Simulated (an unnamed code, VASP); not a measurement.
## TaSe2 in two plane-wave programs

Wanted: the spread between two codes on one cell, functional and k mesh. The structure shown comes from an earlier run, which isn't shown and may have moved the atoms alone.

Main program and level: unnamed code; plane waves, with VASP 6.6.1 beside it; LDA.

## (1) The structure

The structure is hexagonal, space group P6_3/mmc (No. 194). The conventional cell has a = 3.395 Å, b = 3.395 Å, c = 12.193 Å, α = 90.00°, β = 90.00°, γ = 120.00°. Nearest to Ta lie 6 Se at 2.57 Å. Se has 3 Ta at 2.57 Å nearest. Farther neighbours and most contacts between anions are not listed.

As a file:

```cif
data_structure
_symmetry_space_group_name_H-M 'P6_3/mmc'
_symmetry_Int_Tables_number 194
_cell_length_a 3.3951
_cell_length_b 3.3951
_cell_length_c 12.1928
_cell_angle_alpha 90.000
_cell_angle_beta 90.000
_cell_angle_gamma 120.000
_cell_volume 121.71
loop_
_atom_site_label
_atom_site_type_symbol
_atom_site_symmetry_multiplicity
_atom_site_Wyckoff_symbol
_atom_site_fract_x
_atom_site_fract_y
_atom_site_fract_z
_atom_site_occupancy
Ta1 Ta 2 b 0.00000 0.00000 0.25000 1
Se1 Se 4 f 0.33333 0.66667 0.11409 1
```

## (2) the unnamed code: elastic constants, LDA

The unnamed code runs on its default PAW (the set named soft_2) files.

Elastic constants are differences of stresses under small strains, so they test the stress and the mesh.

Contents of input.yaml:

```yaml
crystal:
  lattice:
    - [3.3950882018, 0.0, 0.0]
    - [-1.6975441009, 2.9402326309, 0.0]
    - [0.0, 0.0, 12.1927822661]
  atoms:
    - { symbol: Ta, position: [0.0, 0.0, 0.25] }
    - { symbol: Ta, position: [0.0, 0.0, 0.75] }
    - { symbol: Se, position: [0.3333333333, 0.6666666667, 0.1140934748] }
    - { symbol: Se, position: [0.6666666667, 0.3333333333, 0.6140934748] }
    - { symbol: Se, position: [0.3333333333, 0.6666666667, 0.3859065252] }
    - { symbol: Se, position: [0.6666666667, 0.3333333333, 0.8859065252] }
kpoints:
  mp_grid: { grid: [9, 9, 2] }
hamiltonian:
  xc: lda
scf:
  occupations: { method: methfessel_paxton, width: 0.25 }
output:
  forces: true
  stress: true
  eigenvalues: true
elastic:
  mode: relaxed_ion
  stencil: two_point
  amplitude: 0.01
```

Command:

```bash
$ dft run input.yaml --threads 8 --pin off --max-ram 16384MiB --backend cpu --events-out ev --progress --plain --runs-dir out
```

Numbers of over 12 decimals in the logs are rounded to 6 here.

The program printed:

```text
Engine: dft, aarch64-unknown-linux-gnu
Pseudopotentials: kind: paw
Pseudopotential: Ta, paw, valence charge 13, recommended cutoff 420 eV (normal), Ta.paw
Pseudopotential: Se, paw, valence charge 16, recommended cutoff 420 eV (normal), Se.paw
Functional definition: SPW92
  exchange = slater_x
  correlation = pw_c
Crystal: 6 atoms, lattice volume = 121.713 Å³
Basis set: ecut = 420 eV, 2393 PW (Γ)
Bands: 54, of which v1, the nominal top of the filled ones, is band 45 counted from 1 (44 counted from 0)
Symmetry: 24 space group operations
Space group: P63/mmc (ITA 194), of the structure as read, at distance tolerance 5.0e-5 Å
k-points: 24 of 162
Non-local potential: Ta, projectors of the file, l = 0: 3, l = 1: 2, l = 2: 2, l = 3: 1
Non-local potential: Se, projectors of the file, l = 0: 2, l = 1: 2, l = 2: 3, l = 3: 1
PAW form: soft (Blöchl's): semilocal exchange-correlation on the pseudo side does not see the compensation charge
PAW frozen core: Ta, regenerated for the run's functional, and the local potential with it (the file was generated under x = pbe(κ = 0.804, μ = 0.219515), c = pbe(β = 0.066725))
PAW frozen core: Se, regenerated for the run's functional, and the local potential with it (the file was generated under x = pbe(κ = 0.804, μ = 0.219515), c = pbe(β = 0.066725))
PAW one-centre angular grid: Ta, 590 points (default); XC on 64 Gauss nodes
PAW one-centre angular grid: Se, 590 points (default); XC on 64 Gauss nodes
Initial density: superposition of atomic densities (neutral atoms: chi_scale 0, normalization atom), corrected by the library's trained network
Initial wavefunctions: pseudopotential atomic-orbital guess
Functional: x = slater, c = lda
SCF iter   1: F=—  HF=-40903.323479 eV  |F-HF|=—  |Δ(HF+E_count)|=         —  Δρ=5.73e-3  dr2=1.95e-2  ethr=1.77e-3  ⟨swp⟩=5.1  Hψ=4520  notcnv=0
preconditioner: auto → LDOS  [metal: Δε(μ)=0.066 eV  Ē_g=8.565 eV  σ=0.250 eV  W_gap=0.22  n_scr=40 (ndim 8)  ℏωp=19.6 eV  f_vac=0.016  D(μ)=4.72/eV (n_scr^D=52)  β→1.0]
SCF iter   2: F=—  HF=-40903.323303 eV  |F-HF|=—  |Δ(HF+E_count)|=   1.76e-4  S|Δr|=    0.00e0  Δρ=9.95e-4  dr2=7.50e-4  ethr=2.17e-5  ⟨swp⟩=2.8  Hψ=2622  notcnv=0
SCF iter   3: F=—  HF=-40903.323307 eV  |F-HF|=—  |Δ(HF+E_count)|=   4.27e-6  S|Δr|=    0.00e0  Δρ=4.48e-4  dr2=3.91e-4  ethr=8.33e-7  ⟨swp⟩=2.0  Hψ=2320  notcnv=0
SCF iter   4: F=—  HF=-40903.323123 eV  |F-HF|=—  |Δ(HF+E_count)|=   1.85e-4  S|Δr|=    0.00e0  Δρ=1.58e-4  dr2=2.04e-5  ethr=4.34e-7  ⟨swp⟩=2.0  Hψ=2269  notcnv=0
SCF iter   5: F=—  HF=-40903.323119 eV  |F-HF|=—  |Δ(HF+E_count)|=   3.29e-6  S|Δr|=    0.00e0  Δρ=3.77e-5  dr2=9.78e-7  ethr=2.27e-8  ⟨swp⟩=2.0  Hψ=1786  notcnv=0
SCF iter   6: F=—  HF=-40903.323122 eV  |F-HF|=—  |Δ(HF+E_count)|=   2.43e-6  S|Δr|=    0.00e0  Δρ=9.70e-6  dr2=1.35e-7  ethr=1.09e-9  ⟨swp⟩=2.6  Hψ=2110  notcnv=0
SCF iter   7: F=—  HF=-40903.323122 eV  |F-HF|=—  |Δ(HF+E_count)|=   1.46e-8  S|Δr|=    0.00e0  Δρ=2.42e-6  dr2=1.51e-8  ethr=1.50e-10  ⟨swp⟩=2.6  Hψ=2418  notcnv=0
SCF iter   8: F=—  HF=-40903.323122 eV  |F-HF|=—  |Δ(HF+E_count)|=  9.60e-10  S|Δr|=    0.00e0  Δρ=7.96e-7  dr2=8.91e-10  ethr=1.68e-11  ⟨swp⟩=2.0  Hψ=1544  notcnv=0
SCF iter   9: F=—  HF=-40903.323122 eV  |F-HF|=—  |Δ(HF+E_count)|=  1.60e-10  S|Δr|=    0.00e0  Δρ=2.13e-7  dr2=1.17e-10  ethr=9.90e-13 (applied; sched 1.00e-12)  ⟨swp⟩=2.0  Hψ=2164  notcnv=0
SCF iter  10: F=—  HF=-40903.323122 eV  |F-HF|=—  |Δ(HF+E_count)|=  1.46e-11  S|Δr|=    0.00e0  Δρ=3.99e-8  dr2=1.21e-12  ethr=1.30e-13 (applied; sched 1.00e-12)  ⟨swp⟩=2.0  Hψ=1525  notcnv=0
[...]
SCF 1 converged in 11 iterations: F = -40903.323122 eV  dr2 = 3.12e-14
  greatest PAW one-centre occupation: 1.000 electrons in one spin orbital (limit 2), on the Ta atom at site 1 (counted from 0), in its partial waves of l = 0
relax step   1: F+E_penalty+E_count = -40903.32312173 eV  Δ(F+E_penalty+E_count) = +0.000e0 eV  max|allowed force component| = 6.400e-4 eV/Å  Δτ_max = 0.0000 Å  (11 SCF iters, accepted)
Initial density: handed on by an earlier stage of this run
Initial wavefunctions: pseudopotential atomic-orbital guess (no wavefunctions were taken with the density)
[...]
SCF iter   1: F=—  HF=-40903.323602 eV  |F-HF|=—  |Δ(HF+E_count)|=         —  Δρ=1.00e-3  dr2=2.14e-3  ethr=2.78e-6  ⟨swp⟩=2.8  Hψ=7086  notcnv=0
preconditioner: auto → LDOS  [metal: Δε(μ)=0.070 eV  Ē_g=8.587 eV  σ=0.250 eV  W_gap=0.23  n_scr=40 (ndim 8)  ℏωp=19.6 eV  f_vac=0.015  D(μ)=4.71/eV (n_scr^D=52)  β→1.0]
[...]
SCF iter   3: F=—  HF=-40903.322352 eV  |F-HF|=—  |Δ(HF+E_count)|=   2.56e-8  S|Δr|=    0.00e0  Δρ=1.70e-6  dr2=9.50e-9  ethr=1.03e-10  ⟨swp⟩=2.0  Hψ=3784  notcnv=0  defer=66
SCF iter   4: F=—  HF=-40903.322352 eV  |F-HF|=—  |Δ(HF+E_count)|=   2.65e-9  S|Δr|=    0.00e0  Δρ=3.80e-7  dr2=1.08e-9  ethr=1.06e-11  ⟨swp⟩=2.0  Hψ=3363  notcnv=0  defer=66
SCF iter   5: F=—  HF=-40903.322352 eV  |F-HF|=—  |Δ(HF+E_count)|=  1.24e-10  S|Δr|=    0.00e0  Δρ=1.04e-7  dr2=4.49e-11  ethr=1.20e-12  ⟨swp⟩=2.2  Hψ=3385  notcnv=0  defer=66
[...]
iter 1 solved again at ethr=1.00e-12 eV; its pass at ethr=3.10e-3 eV (dr2=9.70e-15 eV) is discarded
SCF iter   1: F=—  HF=-40903.322352 eV  |F-HF|=—  |Δ(HF+E_count)|=         —  Δρ=2.42e-9  dr2=6.29e-15  ethr=1.00e-12  ⟨swp⟩=1.2  Hψ=8337  notcnv=0
SCF iter   2: F=-40903.322352 eV  HF=-40903.322352 eV  |F-HF|=7.28e-12  |Δ(HF+E_count)|=    0.00e0  S|Δr|=    0.00e0  Δρ=9.06e-10  dr2=2.47e-15  ethr=1.00e-12  ⟨swp⟩=5.0  Hψ=9911  notcnv=0
SCF 45 converged in 2 iterations: F = -40903.322352 eV  dr2 = 2.47e-15
SCF converged after 9 iterations
Stability not checked: this state was not tested for a lower state beside it, because cold or Methfessel-Paxton smearing, or corrected tetrahedra, fill the levels in a way that the test cannot read (fill_not_monotonic; see scf.lower_state_search)
Free energy (F): -40903.323122 eV
Harris-Foulkes:  -40903.323122 eV  (|F-HF|=0.00e0)
Internal energy: -40903.314724 eV  (E = F + TS)
E sigma→0 (E₀):  -40903.321022 eV
Entropy (-TS):   -0.008397 eV (-1.400 meV/atom)
Fermi energy:    12.219664 eV
--- Per-component energies (eV) ---
  E_band       = -1661.617201
  E_kinetic    = 1216.596315
  E_local      = -10475.831528  (includes V_loc(G=0)·N_el)
  E_nonlocal   = -2315.779905
  E_hartree    = 5051.877429
  E_xc         = -852.364806
  E_vxc        = -807.709700  (∫ρ·V_xc dr)
  E_paw        = -23605.911007  (= ΣΔE_a)
  E_vpaw       = 617.354894  (= ΣTr[D̂ρ^β])
  E_aug_tail   = -0.002128  (compensation charges beyond the density's cutoff)
  E_ewald      = -9931.286350
  E_core_change = 9.387255  (= ΣΔE_core)
  E_smearing   = -0.008397  (= −TS)
  E_closure    = -0.000000  (closes the sum)
  Σ components = -40903.323122   (vs F -40903.323122, Δ=0.00e0)
--- Forces (eV/Å), atoms counted from 1 ---
  atom   1  Ta    -0.00000000    -0.00000000     0.00000000
  atom   2  Ta     0.00000000     0.00000000     0.00000000
  atom   3  Se     0.00000000    -0.00000000     0.00000001
  atom   4  Se    -0.00000000     0.00000000     0.00000001
  atom   5  Se     0.00000000    -0.00000000    -0.00000001
  atom   6  Se    -0.00000000     0.00000000    -0.00000001
  max |Σ_I F_I| component: 1.62e-17 eV/Å
--- Stress (GPa, compression-positive) ---
       -0.006860       0.000000      -0.000000
       -0.000000      -0.006860      -0.000000
       -0.000000      -0.000000      -0.015517
  P = ⅓ Tr σ = -0.0097 GPa (-0.097 kbar)
--- Band table (eV; the first three rows and the last of 24) ---
  k-point 0: bands = [... 41 lower, 11.3409, 11.3409, 12.3708, 12.4876, 13.6367, 15.2843, 15.2843, 15.4639, ... 5 higher]
  k-point 1: bands = [... 41 lower, 11.3056, 11.3056, 11.3056, 13.4160, 13.4160, 15.3462, 15.3462, 15.3462, ... 5 higher]
  k-point 2: bands = [... 41 lower, 11.0836, 11.0957, 12.3490, 12.3491, 13.1709, 15.0046, 15.2279, 15.2755, ... 5 higher]
  k-point 23: bands = [... 41 lower, 9.3037, 10.3092, 10.3092, 12.9328, 12.9328, 14.4412, 14.4412, 15.5350, ... 5 higher]
--- Elastic constants: 3 strain directions × 2 members + reference (group order 24) ---
  dense FFT box of the reference and of every strained cell: 24×24×90
  strains applied: 11, 33, 23; error gains: componentwise 1.00 (the most a stress slope's error grows in a printed constant), spectral 1.41 (1 for all six strains in a standard setting)
  reference relaxed by the batch: 3 steps; max|allowed force component| 6.40e-4 eV/Å at the deck's positions, 1.27e-7 at the last accepted step, 1.49e-8 by the solve of record
  largest displacement 4.0e-5 Å; the constants are those of the deck's cell at these positions:
  atoms:
    - { symbol: Ta, position: [0, 0, 0.25] }
    - { symbol: Ta, position: [0, 0, 0.750000] }
    - { symbol: Se, position: [0.333333, 0.666667, 0.114090] }
    - { symbol: Se, position: [0.666667, 0.333333, 0.614090] }
    - { symbol: Se, position: [0.333333, 0.666667, 0.385910] }
    - { symbol: Se, position: [0.666667, 0.333333, 0.885910] }
  C = ∂σ_k/∂η_j (tension-positive GPa; Voigt order 11 22 33 23 13 12):
       168.677     50.699     16.589     -0.000      0.000      0.000
        50.699    168.677     16.589      0.000     -0.000      0.000
        16.497     16.497     57.797     -0.000      0.000      0.000
         0.000      0.000     -0.000     20.236     -0.000      0.000
         0.000      0.000      0.000      0.000     20.236      0.000
         0.000     -0.000      0.000      0.000      0.000     58.989
  reference stress σ⁰ (GPa):      0.007      0.007      0.016      0.000      0.000      0.000
  C* (energy form; C + prestress term) asymmetry max|C*_kj − C*_jk| = 8.354e-2 GPa — a small one proves nothing (zero by symmetry where the batch's group is 432, −43m or m−3m); a large one is finite-difference/SCF noise where every solve meets its electron count
  moduli (Voigt/Reuss/Hill, GPa): K = 62.52/45.13/53.83   G = 40.65/30.55/35.60   E = 87.51   ν = 0.229
  mechanically stable: yes (min eigenvalue of sym C = 20.24 GPa)
  strain η (Voigt 11):  stress-route row diagonal C_11 = 168.68 GPa, energy-path curvature d²(F+E_count+ΔE)/dδ²/Ω₀ = 168.66 GPa
         δ    σ_11 (GPa)             F (eV)   n_scf  n_hpsi   n_pw
    -1.000e-2      -1.7209      -40903.3166571       2   19365   2386   relax 8 steps, max|allowed force component| 7.15e-8 eV/Å
     1.000e-2       1.6527      -40903.3167662       2   19304   2418   relax 4 steps, max|allowed force component| 1.64e-5 eV/Å
  strain η (Voigt 33):  stress-route row diagonal C_33 = 57.80 GPa, energy-path curvature d²(F+E_count+ΔE)/dδ²/Ω₀ = 57.65 GPa
         δ    σ_33 (GPa)             F (eV)   n_scf  n_hpsi   n_pw
    -1.000e-2      -0.6366      -40903.3208634       2    9278   2372   relax 5 steps, max|allowed force component| 1.39e-7 eV/Å
     1.000e-2       0.5193      -40903.3210096       2    9319   2428   relax 5 steps, max|allowed force component| 4.42e-8 eV/Å
  strain η (Voigt 23):  stress-route row diagonal C_44 = 20.24 GPa, energy-path curvature d²(F+E_count+ΔE)/dδ²/Ω₀ = 20.24 GPa
         δ    σ_23 (GPa)             F (eV)   n_scf  n_hpsi   n_pw
    -1.000e-2      -0.2024      -40903.3223521       2   19359   2408   relax 7 steps, max|allowed force component| 4.73e-6 eV/Å
     1.000e-2       0.2024      -40903.3223521       2   19296   2408   relax 6 steps, max|allowed force component| 2.89e-5 eV/Å
```

Wall time 97 s (8 threads of Arm Neoverse V1, shared host); peak memory 0.82 GiB.

[end of part 1 of 2]

[Lines on the potential files, build, host, timing and source positions are cut from VASP's logs without a mark.]

[Logs are printed without paths, hosts, clocks, repeated set-up lines and the standing remarks that a program may print on its own settings, such as how far it seeks lower states.]

[Hosts, paths, dates, database ids (printed as entryN), source tags and the programs' standing remarks are cut or masked in the printed files.]

[VASP runs that did not converge can be left out without a line of their own.]
